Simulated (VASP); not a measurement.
# A vacancy on the In site in a supercell of InSe, part 2 of 2

Aim: the formation energy and local structure of a vacancy on the In site in InSe. The start is a cell from a database of measured crystal structures.

VASP 6.6.1, plane waves and PAW; the level of theory is named at each step.

So far. Step 6 (Reference Se): The run ended after 17 ionic steps, 0.244 eV below its first step, once forces and stress met EDIFFG = -0.02. Step 6 (Reference Se): Energy at zero smearing: -12.48036 eV.

The database entry behind the starting cell differs from later determinations by our own check (c about 1.7 % long), so it need not match the best structure at ambient conditions.

**7. The defect cell**

This step: LDA; plane waves and PAW (In, Se) (VASP 6.6.1).

System of this step: In15Se16. The cell holds 31 atoms: 15 In and 16 Se. Cell: a = 7.974 Å, b = 7.974 Å, c = 16.431 Å, α = 90.0°, β = 90.0°, γ = 120.0°. It derives from InSe. Nearest the centre at fractional (0.333, 0.167, 0.833): Se20 at 2.63 Å, Se22 at 2.63 Å, Se21 at 2.63 Å, In8 at 2.74 Å, In2 at 3.99 Å, In1 at 3.99 Å, In3 at 3.99 Å, Se24 at 4.20 Å.

The host is treated as a metal, since its gap is under 0.3 eV or closed. The run keeps 6 symmetry operations, which cuts the number of k-points but bars distortions that break them. The atoms relax at the host's fixed cell.

INCAR

```
SYSTEM = In15Se16
PREC = Normal
ENCUT = 300
EDIFF = 1E-05
NELM = 120
ISMEAR = 1
SIGMA = 0.2
LREAL = Auto
ALGO = Fast
GGA = CA
NBANDS = 92
LORBIT = 11
LWAVE = False
LCHARG = .TRUE.
KPAR = 4
LASPH = .TRUE.
IBRION = 2
NSW = 50
ISIF = 2
EDIFFG = -0.03
POTIM = 0.4
MAXMIX = 40
ISYM = 2
```

POSCAR

```
In15Se16
1.0
    7.9738043390      0.0000000000      0.0000000000
   -3.9869021694      6.9055171224      0.0000000000
    0.0000000000      0.0000000000     16.4312908722
In Se
15 16
Direct
    0.3333333300      0.6666666700      0.8332319300
    0.8333333300      0.1666666700      0.8332319300
    0.8333333300      0.6666666700      0.8332319300
    0.1666666700      0.3333333300      0.3332319300
    0.1666666700      0.8333333300      0.3332319300
    0.6666666700      0.3333333300      0.3332319300
    0.6666666700      0.8333333300      0.3332319300
    0.3333333300      0.1666666700      0.6667680700
    0.3333333300      0.6666666700      0.6667680700
    0.8333333300      0.1666666700      0.6667680700
    0.8333333300      0.6666666700      0.6667680700
    0.1666666700      0.3333333300      0.1667680700
    0.1666666700      0.8333333300      0.1667680700
    0.6666666700      0.3333333300      0.1667680700
    0.6666666700      0.8333333300      0.1667680700
    0.3333333300      0.1666666700      0.4112571000
    0.3333333300      0.6666666700      0.4112571000
    0.8333333300      0.1666666700      0.4112571000
    0.8333333300      0.6666666700      0.4112571000
    0.1666666700      0.3333333300      0.9112571000
    0.1666666700      0.8333333300      0.9112571000
    0.6666666700      0.3333333300      0.9112571000
    0.6666666700      0.8333333300      0.9112571000
    0.3333333300      0.1666666700      0.0887429000
    0.3333333300      0.6666666700      0.0887429000
    0.8333333300      0.1666666700      0.0887429000
    0.8333333300      0.6666666700      0.0887429000
    0.1666666700      0.3333333300      0.5887429000
    0.1666666700      0.8333333300      0.5887429000
    0.6666666700      0.3333333300      0.5887429000
    0.6666666700      0.8333333300      0.5887429000
```

KPOINTS

```
Automatic mesh
0
Gamma
4 4 2
0 0 0
```

Potentials, in the order of the species: In and Se (LDA family, release 64).

Run with:

```bash
$ mpirun -np 4 vasp_std
```

The job ended after 33 min (4 MPI ranks of Intel Xeon Platinum 8488C (Sapphire Rapids), shared host; peak memory 1.6 GiB).

The steps of the relaxation (22 of 50):

```csv
step,energy less that of the first step (eV),largest force (eV/Å)
1,0.0000,0.5797
3,-0.1375,0.4955
6,-0.2909,0.7773
8,-0.3910,0.3259
10,-0.4527,0.3288
13,-0.5122,0.2479
15,-0.5561,0.2090
17,-0.5767,0.1726
20,-0.5859,0.0413
22,-0.5873,0.1241
24,-0.5893,0.0311
27,-0.5915,0.1082
29,-0.5935,0.1369
31,-0.5980,0.1382
34,-0.6112,0.1562
36,-0.6377,0.4011
38,-0.6413,0.4146
41,-0.6622,0.4754
43,-0.7313,0.4131
45,-0.8174,0.2957
48,-0.9434,0.4080
50,-1.0854,0.3790
```

The atoms that moved most (Å):

```csv
atom,dx,dy,dz,length
In8,0.000,0.000,1.109,1.109
Se20,0.353,-0.204,-0.758,0.861
Se21,0.000,0.408,-0.758,0.861
Se22,-0.353,-0.204,-0.758,0.861
Se28,0.253,-0.146,0.469,0.552
Se30,-0.253,-0.146,0.469,0.552
Se29,0.000,0.292,0.469,0.552
Se23,0.000,0.000,0.174,0.174
```

Final coordinates:

```xyz
31
Lattice="7.9738 0.0000 0.0000 -3.9869 6.9055 0.0000 0.0000 0.0000 16.4313" Properties=species:S:1:pos:R:3 pbc="T T T"
In    0.1054    4.6645   13.7108
In    5.9804    1.0292   13.7108
In    3.8815    4.6645   13.7108
In    0.0222    2.2890    5.4887
In   -1.9935    5.7803    5.4887
In    3.9647    2.2890    5.4887
In    1.9935    5.7546    5.4080
In    1.9935    1.1509   12.0645
In    0.0447    4.6295   10.9675
In    5.9804    1.0993   10.9675
In    3.9422    4.6295   10.9675
In    0.0275    2.2860    2.7070
In   -1.9935    5.7864    2.7070
In    3.9594    2.2860    2.7070
In    1.9935    5.7546    2.6523
Se    1.9935    1.1509    6.8021
Se    0.0170    4.6135    6.7153
Se    5.9804    1.1313    6.7153
Se    3.9699    4.6135    6.7153
Se    0.3534    2.0978   14.2149
Se   -1.9935    6.1626   14.2149
Se    3.6335    2.0978   14.2149
Se    1.9935    5.7546   15.1472
Se    1.9935    1.1509    1.3579
Se   -0.0142    4.5955    1.4406
Se    5.9804    1.1674    1.4406
Se    4.0011    4.5955    1.4406
Se    0.2526    2.1560   10.1429
Se   -1.9935    6.0462   10.1429
Se    3.7343    2.1560   10.1429
Se    1.9935    5.7546    9.6142
```

The run used up its steps with a largest force of 0.38 eV/Å at its last finished step, so it is continued.

**8. Going on with the relaxation**

The relaxation goes on from where it stopped.

INCAR: that of step 7 with these lines changed.

```diff
@@ -20,3 +20,3 @@
 EDIFFG = -0.03
-POTIM = 0.4
+POTIM = 0.25
 MAXMIX = 40
```

POSCAR

```
In15Se16
1.0
    7.9738043390      0.0000000000      0.0000000000
   -3.9869021694      6.9055171224      0.0000000000
    0.0000000000      0.0000000000     16.4312908722
In Se
15 16
Direct
    0.3509554124      0.6754777112      0.8344319504
    0.8245222888      0.1490445876      0.8344319504
    0.8245222888      0.6754777112      0.8344319504
    0.1685264741      0.3314735259      0.3340399181
    0.1685264741      0.8370529383      0.3340399181
    0.6629470617      0.3314735259      0.3340399181
    0.6666666700      0.8333333300      0.3291274478
    0.3333333300      0.1666666700      0.7342405586
    0.3408105994      0.6704053047      0.6674750739
    0.8295946953      0.1591894006      0.6674750739
    0.8295946953      0.6704053047      0.6674750739
    0.1689664238      0.3310335762      0.1647491152
    0.1689664238      0.8379328376      0.1647491152
    0.6620671624      0.3310335762      0.1647491152
    0.6666666700      0.8333333300      0.1614193390
    0.3333333300      0.1666666700      0.4139737225
    0.3361775702      0.6680887901      0.4086926360
    0.8319112099      0.1638224298      0.4086926360
    0.8319112099      0.6680887901      0.4086926360
    0.1962111361      0.3037888639      0.8651125866
    0.1962111361      0.8924222621      0.8651125866
    0.6075777379      0.3037888639      0.8651125866
    0.6666666700      0.8333333300      0.9218496644
    0.3333333300      0.1666666700      0.0826407329
    0.3309528472      0.6654764286      0.0876735540
    0.8345235714      0.1690471528      0.0876735540
    0.8345235714      0.6654764286      0.0876735540
    0.1877825077      0.3122174923      0.6172915710
    0.1877825077      0.8755650053      0.6172915710
    0.6244349947      0.3122174923      0.6172915710
    0.6666666700      0.8333333300      0.5851173893
```

KPOINTS is that of step 7.

Run with:

```bash
$ mpirun -np 4 vasp_std
```

The job ended after 13 min (4 MPI ranks; peak memory 1.6 GiB; 51 min of CPU time).

Step by step:

```csv
step,energy less that of the first step (eV),largest force (eV/Å)
1,0.0000,0.3791
2,-0.0335,0.3445
3,-0.0661,0.2804
4,-0.0670,0.2871
5,-0.0892,0.2867
6,-0.1283,0.2845
7,-0.1328,0.2875
8,-0.1449,0.1315
9,-0.1481,0.1214
10,-0.1575,0.1488
11,-0.1698,0.1423
12,-0.1759,0.0865
13,-0.1767,0.0740
14,-0.1768,0.0772
15,-0.1787,0.0669
16,-0.1815,0.0488
17,-0.1830,0.0324
18,-0.1831,0.0287
```

The atoms that moved most (Å):

| atom | dx | dy | dz | length |
| --- | --- | --- | --- | --- |
| In8 | 0.000 | 0.000 | 0.183 | 0.183 |
| Se23 | 0.000 | 0.000 | -0.182 | 0.182 |
| Se22 | 0.058 | 0.034 | 0.162 | 0.175 |
| Se21 | 0.000 | -0.067 | 0.162 | 0.175 |
| Se20 | -0.058 | 0.034 | 0.162 | 0.175 |
| In1 | -0.079 | -0.046 | -0.070 | 0.115 |
| In2 | 0.000 | 0.091 | -0.070 | 0.115 |
| In3 | 0.079 | -0.046 | -0.070 | 0.115 |

Final coordinates:

```cif
data_structure
_symmetry_space_group_name_H-M 'P 1'
_symmetry_Int_Tables_number 1
_cell_length_a 7.9738
_cell_length_b 7.9738
_cell_length_c 16.4313
_cell_angle_alpha 90.000
_cell_angle_beta 90.000
_cell_angle_gamma 120.000
_cell_volume 904.76
loop_
_atom_site_label
_atom_site_type_symbol
_atom_site_fract_x
_atom_site_fract_y
_atom_site_fract_z
_atom_site_occupancy
In1 In 0.33774 0.66887 0.83019 1
In2 In 0.83113 0.16226 0.83019 1
In3 In 0.83113 0.66887 0.83019 1
In4 In 0.16731 0.33269 0.33172 1
In5 In 0.16731 0.83463 0.33172 1
In6 In 0.66537 0.33269 0.33172 1
In7 In 0.66667 0.83333 0.33185 1
In8 In 0.33333 0.16667 0.74539 1
In9 In 0.33823 0.66912 0.66323 1
In10 In 0.83088 0.16177 0.66323 1
In11 In 0.83088 0.66912 0.66323 1
In12 In 0.16730 0.33270 0.16481 1
In13 In 0.16730 0.83459 0.16481 1
In14 In 0.66541 0.33270 0.16481 1
In15 In 0.66667 0.83333 0.16417 1
Se16 Se 0.33333 0.16667 0.41114 1
Se17 Se 0.33263 0.66632 0.40998 1
Se18 Se 0.83368 0.16737 0.40998 1
Se19 Se 0.83368 0.66632 0.40998 1
Se20 Se 0.19134 0.30866 0.87497 1
Se21 Se 0.19134 0.88268 0.87497 1
Se22 Se 0.61732 0.30866 0.87497 1
Se23 Se 0.66667 0.83333 0.91078 1
Se24 Se 0.33333 0.16667 0.08536 1
Se25 Se 0.33240 0.66620 0.08631 1
Se26 Se 0.83380 0.16760 0.08631 1
Se27 Se 0.83380 0.66620 0.08631 1
Se28 Se 0.19063 0.30937 0.61732 1
Se29 Se 0.19063 0.88125 0.61732 1
Se30 Se 0.61875 0.30937 0.61732 1
Se31 Se 0.66667 0.83333 0.58246 1
```

Numbers from this step:

```
electronic cycles                               : 157
electrons                                       : 141
free energy (TOTEN)                             : -127.7193 eV
energy at zero smearing                         : -127.7217 eV
Fermi energy                                    : 2.511 eV
labelled metallic, from the levels on this mesh : yes
```

Valence density in the ac plane at fractional y = 0.167, through the centre, with atoms of In and Se within 0.45 Å of it. It is the smooth field of the valence electrons, not physical close to the nuclei.

Values in e/Å³, 13 rows by 16 columns, each cell a mean:
```
0.05 0.08 0.09 0.06 0.04 0.04 0.04 0.06 0.08 0.08 0.05 0.04 0.04 0.04 0.04 0.04
0.25 0.38 0.41 0.25 0.11 0.07 0.10 0.23 0.40 0.40 0.26 0.18 0.11 0.08 0.11 0.16
0.13 0.14 0.16 0.17 0.14 0.11 0.13 0.16 0.16 0.14 0.13 0.16 0.13 0.07 0.12 0.16
0.07 0.06 0.09 0.14 0.10 0.04 0.10 0.14 0.09 0.06 0.07 0.12 0.18 0.20 0.19 0.13
0.24 0.32 0.34 0.24 0.13 0.10 0.13 0.22 0.34 0.33 0.25 0.20 0.09 0.02 0.09 0.19
0.14 0.22 0.23 0.14 0.06 0.04 0.06 0.13 0.23 0.23 0.14 0.09 0.07 0.07 0.07 0.08
0.03 0.02 0.04 0.08 0.19 0.27 0.20 0.09 0.04 0.02 0.03 0.08 0.19 0.26 0.19 0.08
0.14 0.07 0.13 0.43 0.72 0.27 0.71 0.48 0.14 0.07 0.13 0.43 0.72 0.28 0.70 0.48
0.14 0.12 0.14 0.20 0.34 0.40 0.34 0.22 0.14 0.12 0.14 0.21 0.35 0.41 0.35 0.22
0.08 0.09 0.08 0.05 0.03 0.03 0.03 0.05 0.08 0.09 0.08 0.05 0.03 0.03 0.03 0.05
0.11 0.11 0.11 0.11 0.12 0.14 0.12 0.11 0.11 0.11 0.11 0.11 0.13 0.14 0.13 0.11
0.16 0.10 0.16 0.42 0.66 0.30 0.65 0.46 0.16 0.10 0.16 0.42 0.67 0.29 0.65 0.46
0.06 0.03 0.06 0.20 0.48 0.50 0.48 0.23 0.06 0.03 0.06 0.20 0.47 0.50 0.47 0.23
```
Columns run along a (8.0 Å), rows up along c (16.4 Å). Atoms in or near the plane, at fractional coordinates: In at (0.83, 0.83), In at (0.33, 0.75), In at (0.83, 0.66), Se at (0.33, 0.41), Se at (0.83, 0.41), Se at (0.33, 0.09), Se at (0.83, 0.09).

The run ended after 18 ionic steps, 0.183 eV below its first step, once the forces on the free atoms met EDIFFG = -0.03.

The 4 first neighbours (In and Se) lie 2.66 Å from the site on average (2.63 to 2.74) in the perfect crystal and 1.92 Å on average after the relaxation (-27.9 %, spread from 1.44 to 2.08 Å).

**9. Formation energies**

This step: point defect, LDA; plane waves and PAW (VASP 6.6.1).

Derived from the runs above.

Numbers from this step:

```
formation energy of the neutral defect : 2.494 eV
host formation enthalpy                : -0.4762 eV/atom
```

Formation energy:

| formation energy (eV) | largest move (Å) |
| --- | --- |
| 2.494 | 1.292 |

The formation energy is the energy of the relaxed defect cell less that of the perfect cell, with each removed atom booked to its reference and each added atom taken from it.

References, in eV an atom: In -3.228 (crystal I4/mmm) and Se -4.160 (crystal P3_121). They were run at the supercell's cutoff and functional, without U, and count both elements from their own phases.

**10. Outcome**

```yaml
formation_energy_at_charge_0: 2.494 eV
host_formation_enthalpy: -0.476 eV/atom
```

What this shows: A vacancy on the In site costs 2.49 eV, with every exchanged atom at the energy of its element. The 4 first neighbours (In and Se) lie 2.66 Å from the site on average (2.63 to 2.74) in the perfect crystal and 1.92 Å on average after the relaxation (-27.9 %, spread from 1.44 to 2.08 Å). With metallic smearing the value can move by tenths of an eV with the k mesh. The supercell of 32 atoms is small, so interactions between images remain.

[Lines on the potential files, build, host, timing and source positions are cut from VASP's logs without a mark.]

[Logs are printed without paths, hosts, clocks, repeated set-up lines and the standing remarks that a program may print on its own settings, such as how far it seeks lower states.]

[Hosts, paths, dates, database ids (printed as entryN), source tags and the programs' standing remarks are cut or masked in the printed files.]

[In band tables of VASP the shares of atoms and orbitals are scaled to a sum of 1 inside the atoms' spheres.]

[Runs that stopped without an error message from VASP are left out.]
